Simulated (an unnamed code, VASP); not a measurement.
# Cross-check of InPt3C between VASP and the unnamed code, part 3 of 3

Aim: how closely do two programs agree when they are given the same cell, functional and k mesh? The cell is taken from a series of runs on this material, whose earlier steps may have relaxed, scaled, displaced or heated it; both programs get it as it stands.

VASP 6.6.1 and the unnamed code.

So far: Starting point; VASP: zone-centre phonons, PBEsol.

## Step 3: unnamed code: zone-centre phonons, PBEsol

Level of this step: the unnamed code beside VASP: Kohn-Sham DFT, plane waves, PBEsol (unnamed code).

The unnamed code runs on its PAW soft_1 files.

The same cell, functional, mesh and smearing now go to the unnamed code, which takes its cutoff from its data sets.

File input.yaml:

```yaml
crystal:
  lattice:
    - [4.1977651068, 0.0, 0.0]
    - [0.0, 4.1977651068, 0.0]
    - [0.0, 0.0, 4.1977651068]
  atoms:
    - { symbol: In, position: [0.0, 0.0, 0.0] }
    - { symbol: Pt, position: [0.5, 0.0, 0.5] }
    - { symbol: Pt, position: [0.5, 0.5, 0.0] }
    - { symbol: Pt, position: [0.0, 0.5, 0.5] }
    - { symbol: C, position: [0.5, 0.5, 0.5] }
kpoints:
  mp_grid: { grid: [8, 8, 8] }
hamiltonian:
  xc: pbesol
  pseudopotentials: { kind: paw, paw: { folder: soft_1 }, xc_functional: pbe }
scf:
  occupations: { method: methfessel_paxton, width: 0.2 }
output:
  eigenvalues: true
phonons:
  method: dfpt
  qmesh: [4, 4, 4]
  temperatures: { t_max: 1000, t_step: 50 }
  qpath:
    path:
      - [[0.0, 0.0, 0.0], [0.0, 0.5, 0.0], [0.5, 0.5, 0.0], [0.0, 0.0, 0.0], [0.5, 0.5, 0.5], [0.0, 0.5, 0.0]]
      - [[0.5, 0.5, 0.5], [0.5, 0.5, 0.0]]
    npoints: 10
```

Command:

```bash
$ dft run input.yaml --threads 4 --pin off --max-ram 10240MiB --backend cpu --events-out ev --progress --plain --runs-dir out
```

Numbers of over 12 decimals in the logs are rounded to 6 here.

The program printed:

```text
Engine: dft, aarch64-unknown-linux-gnu
Pseudopotentials: kind: paw
Pseudopotential: In, paw, valence charge 13, recommended cutoff 420 eV (normal), soft_1/In.paw
Pseudopotential: Pt, paw, valence charge 18, recommended cutoff 420 eV (normal), soft_1/Pt.paw
Pseudopotential: C, paw, valence charge 4, recommended cutoff 420 eV (normal), soft_1/C.paw
Functional definition: PBEsol
  exchange = pbesol_x
  correlation = pbesol_c
Crystal: 5 atoms, lattice volume = 73.970 Å³
Basis set: ecut = 420 eV, 1419 PW (Γ), exchange–correlation on 60×60×60 points (8 copies of the dense FFT grid, shifted against one another)
Bands: 43, of which v1, the nominal top of the filled ones, is band 36 counted from 1 (35 counted from 0)
Symmetry: 48 space group operations
k-points: 35 of 512
Non-local potential: In, projectors of the file, l = 0: 2, l = 1: 2, l = 2: 2, l = 3: 1
Non-local potential: Pt, projectors of the file, l = 0: 3, l = 1: 2, l = 2: 2, l = 3: 1
Non-local potential: C, projectors of the file, l = 0: 2, l = 1: 2, l = 2: 1
PAW form: soft (Blöchl's): semilocal exchange-correlation on the pseudo side does not see the compensation charge
PAW frozen core: In, regenerated for the run's functional, and the local potential with it (the file was generated under x = pbe(κ = 0.804, μ = 0.219515), c = pbe(β = 0.066725))
PAW frozen core: Pt, regenerated for the run's functional, and the local potential with it (the file was generated under x = pbe(κ = 0.804, μ = 0.219515), c = pbe(β = 0.066725))
PAW frozen core: C, regenerated for the run's functional, and the local potential with it (the file was generated under x = pbe(κ = 0.804, μ = 0.219515), c = pbe(β = 0.066725))
PAW one-centre angular grid: In, 590 points (default); XC on 64 Gauss nodes
PAW one-centre angular grid: Pt, 590 points (default); XC on 64 Gauss nodes
PAW one-centre angular grid: C, 110 points (default); XC on 64 Gauss nodes
Initial density: superposition of atomic densities (chi_scale 0.1, normalization cell, long waves kept (reshape's long-wave potential 0.00 eV rms))
Initial wavefunctions: pseudopotential atomic-orbital guess
Functional: x = pbesol(κ = 0.804, μ = 0.123457), c = pbesol(β = 0.046)
SCF iter   1: F=—  HF=-42929.761806 eV  |F-HF|=—  |Δ(HF+E_count)|=         —  Δρ=1.08e-1  dr2=1.09e1  ethr=3.10e-3  ⟨swp⟩=5.4  Hψ=4929  notcnv=0
preconditioner: auto → Kerker (q_TF=auto, 2.710 Å⁻¹)  [metal: Δε(μ)=0.018 eV  Ē_g=10.855 eV  σ=0.200 eV  W_gap=0.08  n_scr=26 (ndim 8)  ℏωp=29.6 eV  f_vac=0.000  D(μ)=4.41/eV (n_scr^D=32)]
SCF iter   2: F=—  HF=-42927.848475 eV  |F-HF|=—  |Δ(HF+E_count)|=    1.91e0  S|Δr|=    0.00e0  Δρ=5.39e-2  dr2=2.79e0  ethr=3.10e-3  ⟨swp⟩=2.0  Hψ=2429  notcnv=0  defer=54
SCF iter   3: F=—  HF=-42927.175859 eV  |F-HF|=—  |Δ(HF+E_count)|=   6.73e-1  S|Δr|=    0.00e0  Δρ=8.50e-3  dr2=7.30e-2  ethr=3.10e-3  ⟨swp⟩=2.0  Hψ=2279  notcnv=0  defer=54
SCF iter   4: F=—  HF=-42927.159162 eV  |F-HF|=—  |Δ(HF+E_count)|=   1.67e-2  S|Δr|=    0.00e0  Δρ=1.85e-3  dr2=3.59e-3  ethr=1.03e-4  ⟨swp⟩=1.1  Hψ=1809  notcnv=0  defer=54
SCF iter   5: F=—  HF=-42927.158285 eV  |F-HF|=—  |Δ(HF+E_count)|=   8.78e-4  S|Δr|=    0.00e0  Δρ=5.76e-4  dr2=6.57e-4  ethr=5.05e-6  ⟨swp⟩=2.0  Hψ=1859  notcnv=0  defer=54
SCF iter   6: F=—  HF=-42927.158097 eV  |F-HF|=—  |Δ(HF+E_count)|=   1.87e-4  S|Δr|=    0.00e0  Δρ=1.83e-4  dr2=5.03e-5  ethr=9.26e-7  ⟨swp⟩=2.0  Hψ=2041  notcnv=0  defer=54
SCF iter   7: F=—  HF=-42927.158078 eV  |F-HF|=—  |Δ(HF+E_count)|=   1.99e-5  S|Δr|=    0.00e0  Δρ=4.23e-5  dr2=1.34e-6  ethr=7.09e-8  ⟨swp⟩=2.0  Hψ=1894  notcnv=0  defer=54
SCF iter   8: F=—  HF=-42927.158076 eV  |F-HF|=—  |Δ(HF+E_count)|=   1.97e-6  S|Δr|=    0.00e0  Δρ=5.98e-6  dr2=1.58e-8  ethr=1.89e-9  ⟨swp⟩=2.0  Hψ=2168  notcnv=0  defer=54
SCF iter   9: F=—  HF=-42927.158076 eV  |F-HF|=—  |Δ(HF+E_count)|=   5.77e-9  S|Δr|=    0.00e0  Δρ=1.15e-6  dr2=8.94e-10  ethr=2.22e-11  ⟨swp⟩=2.1  Hψ=1978  notcnv=0  defer=54
SCF iter  10: F=—  HF=-42927.158076 eV  |F-HF|=—  |Δ(HF+E_count)|=  2.18e-11  S|Δr|=    0.00e0  Δρ=2.58e-7  dr2=5.47e-11  ethr=1.26e-12  ⟨swp⟩=2.1  Hψ=2098  notcnv=0  defer=54
SCF iter  11: F=-42927.158076 eV  HF=-42927.158076 eV  |F-HF|=0.00e0  |Δ(HF+E_count)|=  7.28e-12  S|Δr|=    0.00e0  Δρ=6.84e-8  dr2=3.71e-12  ethr=1.00e-12  ⟨swp⟩=10.2  Hψ=6964  notcnv=0
SCF 1 converged in 11 iterations: F = -42927.158076 eV  dr2 = 3.71e-12
  greatest PAW one-centre occupation: 1.000 electrons in one spin orbital (limit 2), on the Pt atom at site 3 (counted from 0), in its partial waves of l = 0
phonons: the bands overlap, so this run is a metal and interpolates without the dipole-dipole term. If the crystal is really an insulator or semiconductor, its LO-TO splitting is missing
NSCF: frozen V_eff on 35 k-points
NSCF: frozen V_eff on 125 k-points
DFPT response loops at q = (0, 0, 0) (fractional): preconditioner auto → Kerker (q_TF=auto, 2.710 Å⁻¹) (partly filled bands, converged f_vac=0.000); β = 1.00, the filter's whole step (`scf.mixing.beta` (0.50) is not read by the response loops under this deck's `scf.mixing.preconditioner`; to damp them name `kerker` or `kerker_dos`, under which they read `scf.mixing.beta`, and type it under 1.00, their step now; both keys bind the ground state too); Broyden in place of MSR1
[...]
NSCF: frozen V_eff on 640 k-points
DFPT response loops at q = (0.25, 0.25, -0.5) (fractional): mixed as the last ones told, above
NSCF: frozen V_eff on 400 k-points
DFPT response loops at q = (0.25, -0.5, -0.5) (fractional): mixed as the last ones told, above
NSCF: frozen V_eff on 250 k-points
DFPT response loops at q = (-0.5, -0.5, -0.5) (fractional): mixed as the last ones told, above
SCF converged after 11 iterations
Stability not checked: this state was not tested for a lower state beside it, because cold or Methfessel-Paxton smearing, or corrected tetrahedra, fill the levels in a way that the test cannot read (fill_not_monotonic; see scf.lower_state_search)
Free energy (F): -42927.158076 eV
Harris-Foulkes:  -42927.158076 eV  (|F-HF|=0.00e0)
Internal energy: -42927.154234 eV  (E = F + TS)
E sigma→0 (E₀):  -42927.157115 eV
Entropy (-TS):   -0.003842 eV (-0.768 meV/atom)
Fermi energy:    19.389274 eV
--- Per-component energies (eV) ---
  E_band       = -492.423669
  E_kinetic    = 2101.226123
  E_local      = -5958.934481  (includes V_loc(G=0)·N_el)
  E_nonlocal   = 975.511747
  E_hartree    = 2298.666885
  E_xc         = -881.050671
  E_vxc        = -959.870161  (∫ρ·V_xc dr)
  E_paw        = -32274.095445  (= ΣΔE_a)
  E_vpaw       = -1247.694090  (= ΣTr[D̂ρ^β])
  E_aug_tail   = 0.003389  (compensation charges beyond the density's cutoff)
  E_ewald      = -9189.599877
  E_core_change = 1.118098  (= ΣΔE_core)
  E_smearing   = -0.003842  (= −TS)
  E_closure    = 0.000000  (closes the sum)
  Σ components = -42927.158076   (vs F -42927.158076, Δ=0.00e0)
--- Band table (eV; the first three rows and the last of 35) ---
  k-point 0: bands = [... 32 lower, 18.4441, 18.4881, 18.4881, 18.4881, 20.8760, 20.8760, 20.8760, 21.9186, ... 3 higher]
  k-point 1: bands = [... 32 lower, 18.3130, 18.4885, 18.5831, 18.5831, 20.4610, 21.1689, 21.1689, 22.3274, ... 3 higher]
  k-point 2: bands = [... 32 lower, 17.9367, 18.4893, 18.8181, 18.8181, 20.4525, 21.9359, 21.9359, 22.4293, ... 3 higher]
  k-point 34: bands = [... 32 lower, 17.1643, 18.2777, 18.2777, 18.2777, 20.4597, 20.4597, 20.4597, 20.6301, ... 3 higher]
--- Phonons (Γ-DFPT): 4 representative perturbations + reference (Σ response iterations 15) ---
  ASR residual: 6.185e-5 → 0.000e0 eV/Å²; symmetrization residual: 3.530e-6 eV/Å²
  ASR residual per site (eV/Å²): 1.55e-5 6.18e-5 6.18e-5 6.18e-5 1.11e-5
  Γ frequencies (cm⁻¹): -65.64 -65.64 -65.64 0.00 0.00 0.00 17.64 17.64 17.64 95.69 95.69 95.69 371.11 371.11 371.11
--- Phonons (arbitrary-q DFPT): 10 irreducible q on the 4×4×4 mesh ---
  q = [0.0000, 0.0000, 0.0000] (star 1, of the zone-centre solve; hermiticity 6.09e-7, symmetrization 9.62e-12): -65.64 -65.64 -65.64 -0.00 0.00 0.00 17.64 17.64 17.64 95.69 95.69 95.69 371.11 371.11 371.11
  q = [0.0000, 0.0000, 0.2500] (star 6, 9 solved perturbations in 1560 linear systems a pass and spin channel, the states on 200 of 512 k-point pairs; hermiticity 8.04e-7, symmetrization 1.06e-12): -68.33 -65.03 -65.03 -29.06 -29.06 9.93 35.10 35.10 95.10 95.10 101.06 110.15 366.22 366.22 522.92
  q = [0.0000, 0.0000, -0.5000] (star 3, 9 solved perturbations in 975 linear systems a pass and spin channel, the states on 125 of 512 k-point pairs; hermiticity 3.72e-7, symmetrization 1.51e-12): -71.03 -69.71 -69.71 -32.10 -32.10 27.06 43.42 43.42 95.54 95.54 112.23 129.00 354.60 354.60 627.74
  q = [0.0000, 0.2500, 0.2500] (star 12, 9 solved perturbations in 2460 linear systems a pass and spin channel, the states on 320 of 512 k-point pairs; hermiticity 5.28e-7, symmetrization 1.56e-13): -83.94 -72.86 -67.04 -53.11 -41.37 -40.34 38.16 83.60 95.15 101.56 105.00 130.00 358.54 510.97 525.99
  q = [0.0000, 0.2500, -0.5000] (star 12, 15 solved perturbations on 200 of 512 k-point pairs; hermiticity 4.50e-7, symmetrization 2.90e-13): -85.27 -83.81 -80.27 -65.78 -40.89 -33.84 41.67 83.33 96.22 102.80 111.35 149.49 357.00 514.60 623.20
  q = [0.0000, -0.5000, -0.5000] (star 3, 9 solved perturbations in 975 linear systems a pass and spin channel, the states on 125 of 512 k-point pairs; hermiticity 6.11e-7, symmetrization 2.39e-13): -99.83 -99.83 -91.09 -91.09 -53.17 39.75 46.73 83.19 96.87 106.54 106.54 165.76 366.12 623.45 623.45
  q = [0.2500, 0.2500, 0.2500] (star 8, 4 solved perturbations in 1376 linear systems a pass and spin channel, the states on 512 of 512 k-point pairs; hermiticity 2.91e-7, symmetrization 2.12e-12): -89.40 -74.27 -73.59 -73.59 -53.26 -53.26 81.10 81.10 101.57 101.57 105.28 150.00 504.30 526.08 526.08
  q = [0.2500, 0.2500, -0.5000] (star 12, 9 solved perturbations in 2460 linear systems a pass and spin channel, the states on 320 of 512 k-point pairs; hermiticity 2.57e-7, symmetrization 1.03e-12): -82.91 -80.71 -79.37 -77.31 -62.72 -43.10 81.02 83.25 102.28 102.96 107.84 168.51 514.69 526.93 620.55
  q = [0.2500, -0.5000, -0.5000] (star 6, 9 solved perturbations in 1560 linear systems a pass and spin channel, the states on 200 of 512 k-point pairs; hermiticity 2.24e-7, symmetrization 2.93e-13): -82.15 -82.15 -74.05 -74.05 -60.64 -41.68 75.56 83.51 102.91 106.71 106.71 184.37 523.86 618.90 618.90
  q = [-0.5000, -0.5000, -0.5000] (star 1, 4 solved perturbations in 350 linear systems a pass and spin channel, the states on 125 of 512 k-point pairs; hermiticity 7.88e-8, symmetrization 4.46e-12): -64.27 -64.27 -64.27 -21.35 -21.35 -21.35 81.21 81.21 107.16 107.16 107.16 201.04 617.23 617.23 617.23
  sum rule: each row above includes the acoustic sum rule's correction from the zone centre's row sums; it moved no ω² by more than (0.50 cm⁻¹)²
  mesh force constants: q→R imaginary residual 7.59e-19; ASR residual 6.185e-5 → 0.000e0 eV/Å²; symmetrization residual 1.421e-14 eV/Å²
  interpolated dispersion: 62 rows × 15 modes
  density of states and harmonic sums: on the 16×16×16 q-mesh, interpolated from the force constants of a 4×4×4 supercell (no non-analytic term)
  largest difference from the sums on the solved wave vectors: F 3.84e-2 eV, S 4.52e-5 and C_V 8.81e-6 eV/K
  zero-point energy: 0.130859 eV/cell   skipped modes (ω ≤ 0): 960, of them read as no rigid motion or as one in doubt: 957 (5.890e0 modes/cell left out, lowest -99.83 cm⁻¹)   left out of the sums: 3.93e-1 of the cell's modes: C_V's classical limit lies that fraction below 3 k_B per atom; for a crystal, a wire or a layer, F and S can be off by more, and a phonons.interpolated_qmesh denser along its periods is the remedy for the sampling
```

Elapsed: 26 min, on 4 threads of Arm Neoverse V1, shared host; peak memory 3.7 GiB.

## Step 4: Differences

Known differences besides the potentials themselves: VASP's run holds the zone centre alone; the data sets hold 71 valence electrons in the unnamed code (on its PAW soft_1 files) and 47 in VASP; the cutoff is 420 eV in the unnamed code and 600 eV in VASP; the unnamed code makes its cores anew for this functional, VASP keeps those of its PBE data sets. Total energies have different zeros and are not compared.

The two programs side by side:

```csv
quantity,unnamed code,VASP,difference
"optical mode 1 to 3 (imaginary, printed as negative) (cm⁻¹)",-65.6,-66.2,+0.6
optical mode 4 to 6 (cm⁻¹),17.6,19.2,-1.5
optical mode 7 to 9 (cm⁻¹),95.7,97.0,-1.37 %
optical mode 10 to 12 (cm⁻¹),371.1,387.2,-4.16 %
```

Modes are paired by rising frequency, not by their patterns, so a pair may set unlike modes beside each other; they are those without the splitting of longitudinal modes.

## Step 5: What came out

```yaml
r_m_s_difference_of_the_optical_zone_centre_modes_each_program_s_sorted_by_frequency_zone_centre_phonons_pbesol: 8.1 cm⁻¹
difference_in_optical_mode_10_to_12_zone_centre_phonons_pbesol: -4.2 %
```

In words: The r.m.s. difference of the optical zone-centre modes, each program's sorted by frequency is 8.1 cm⁻¹ (zone-centre phonons, PBEsol). The data sets hold unlike numbers of valence electrons (71 in the unnamed code and 47 in VASP), so part of the differences may come from the potentials. Among the rows given in per cent, the largest difference of the zone-centre phonons, PBEsol pair is in optical mode 10 to 12, -4.2 %. How closely two codes agree says nothing of how well the functional describes the real material.

[Lines on the potential files, build, host, timing and source positions are cut from VASP's logs without a mark.]

[Logs are printed without paths, hosts, clocks, repeated set-up lines and the standing remarks that a program may print on its own settings, such as how far it seeks lower states.]

[Hosts, paths, dates, database ids (printed as entryN), source tags and the programs' standing remarks are cut or masked in the printed files.]

[VASP runs that did not converge can be left out without a line of their own.]
